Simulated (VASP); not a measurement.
TiFe: relaxation of cell and atoms with PBEsol

Crystal: TiFe.

```
Ti Fe
1.0
     2.91998    0.00000    0.00000
     0.00000    2.91998    0.00000
     0.00000    0.00000    2.91998
Ti Fe
1 1
Cartesian
  1.4600 1.4600 1.4600
  0.0000 0.0000 0.0000
```

```json
{
  "Program": "VASP 6.6.1",
  "Task": "relaxation of cell and atoms",
  "Functional": "PBEsol",
  "Potentials or basis": "VASP PAW PBE potentials, release 64 (Ti_sv, Fe)",
  "Cutoff": "600 eV",
  "k mesh": "14 × 14 × 14",
  "Occupations": "gaussian, width 0.1 eV",
  "Spin": "no spin polarisation",
  "Dipole correction": "no",
  "Further INCAR settings": "ALGO = Normal; EDIFF = 1e-06; IBRION = 2; EDIFFG = -0.005; NSW = 100; ISIF = 3"
}
```

The relaxed volume is 12.37 Å³/atom, the relaxed cell is a = 2.914 Å, b = 2.914 Å, c = 2.914 Å, α = 90.00°, β = 90.00°, γ = 90.00° and the space group after relaxing (to 0.05 Å) is Pm-3m (No. 221). The energy gained by relaxing is 0.3 meV/atom and the ionic steps are 3. The pressure after relaxing is 0.0 GPa and the band gap on the k mesh is none (metal or under the smearing width).

The path:
```
step  energy change (eV)  largest force (eV/Å)  pressure (GPa)  volume (Å³)
   1              0.0000                0.0000           -1.32        24.90
   2              0.0006                0.0000            1.84        24.53
   3             -0.0006                0.0000           -0.02        24.74
```

Final structure:
```
CELL_PARAMETERS angstrom
2.91394 0.00000 0.00000
0.00000 2.91394 0.00000
0.00000 0.00000 2.91394
ATOMIC_POSITIONS crystal
Ti 0.50000 0.50000 0.50000
Fe 0.00000 0.00000 0.00000
```

Levels at points of the mesh, in eV from the Fermi level:
```tsv
k point	band 6	band 7	band 8	band 9	band 10	band 11	band 12	band 13	band 14
(0.00, 0.00, 0.00)	-3.98	-3.98	-1.06	-1.06	-1.06	1.31	1.31	3.36	3.36
(0.50, 0.00, 0.00)	-3.66	-2.26	-1.11	-1.11	-0.74	-0.47	0.92	0.92	0.93
(0.50, 0.50, 0.00)	-3.85	-2.27	-2.27	0.02	0.49	1.12	1.12	1.80	3.34
(0.50, 0.50, 0.50)	-2.20	-2.20	-2.01	-2.01	-2.01	0.06	0.06	3.68	3.68
```

Wall time 54 s on 1 thread of Intel(R) Xeon(R) Platinum 8488C (Sapphire Rapids), on a shared host, peak memory 0.19 GiB.

Caveat: the PAW data sets were made with another functional, which shifts forces and pressure a little. Spin polarisation is off, so any magnetic state and its effect on volume and gap are missing.
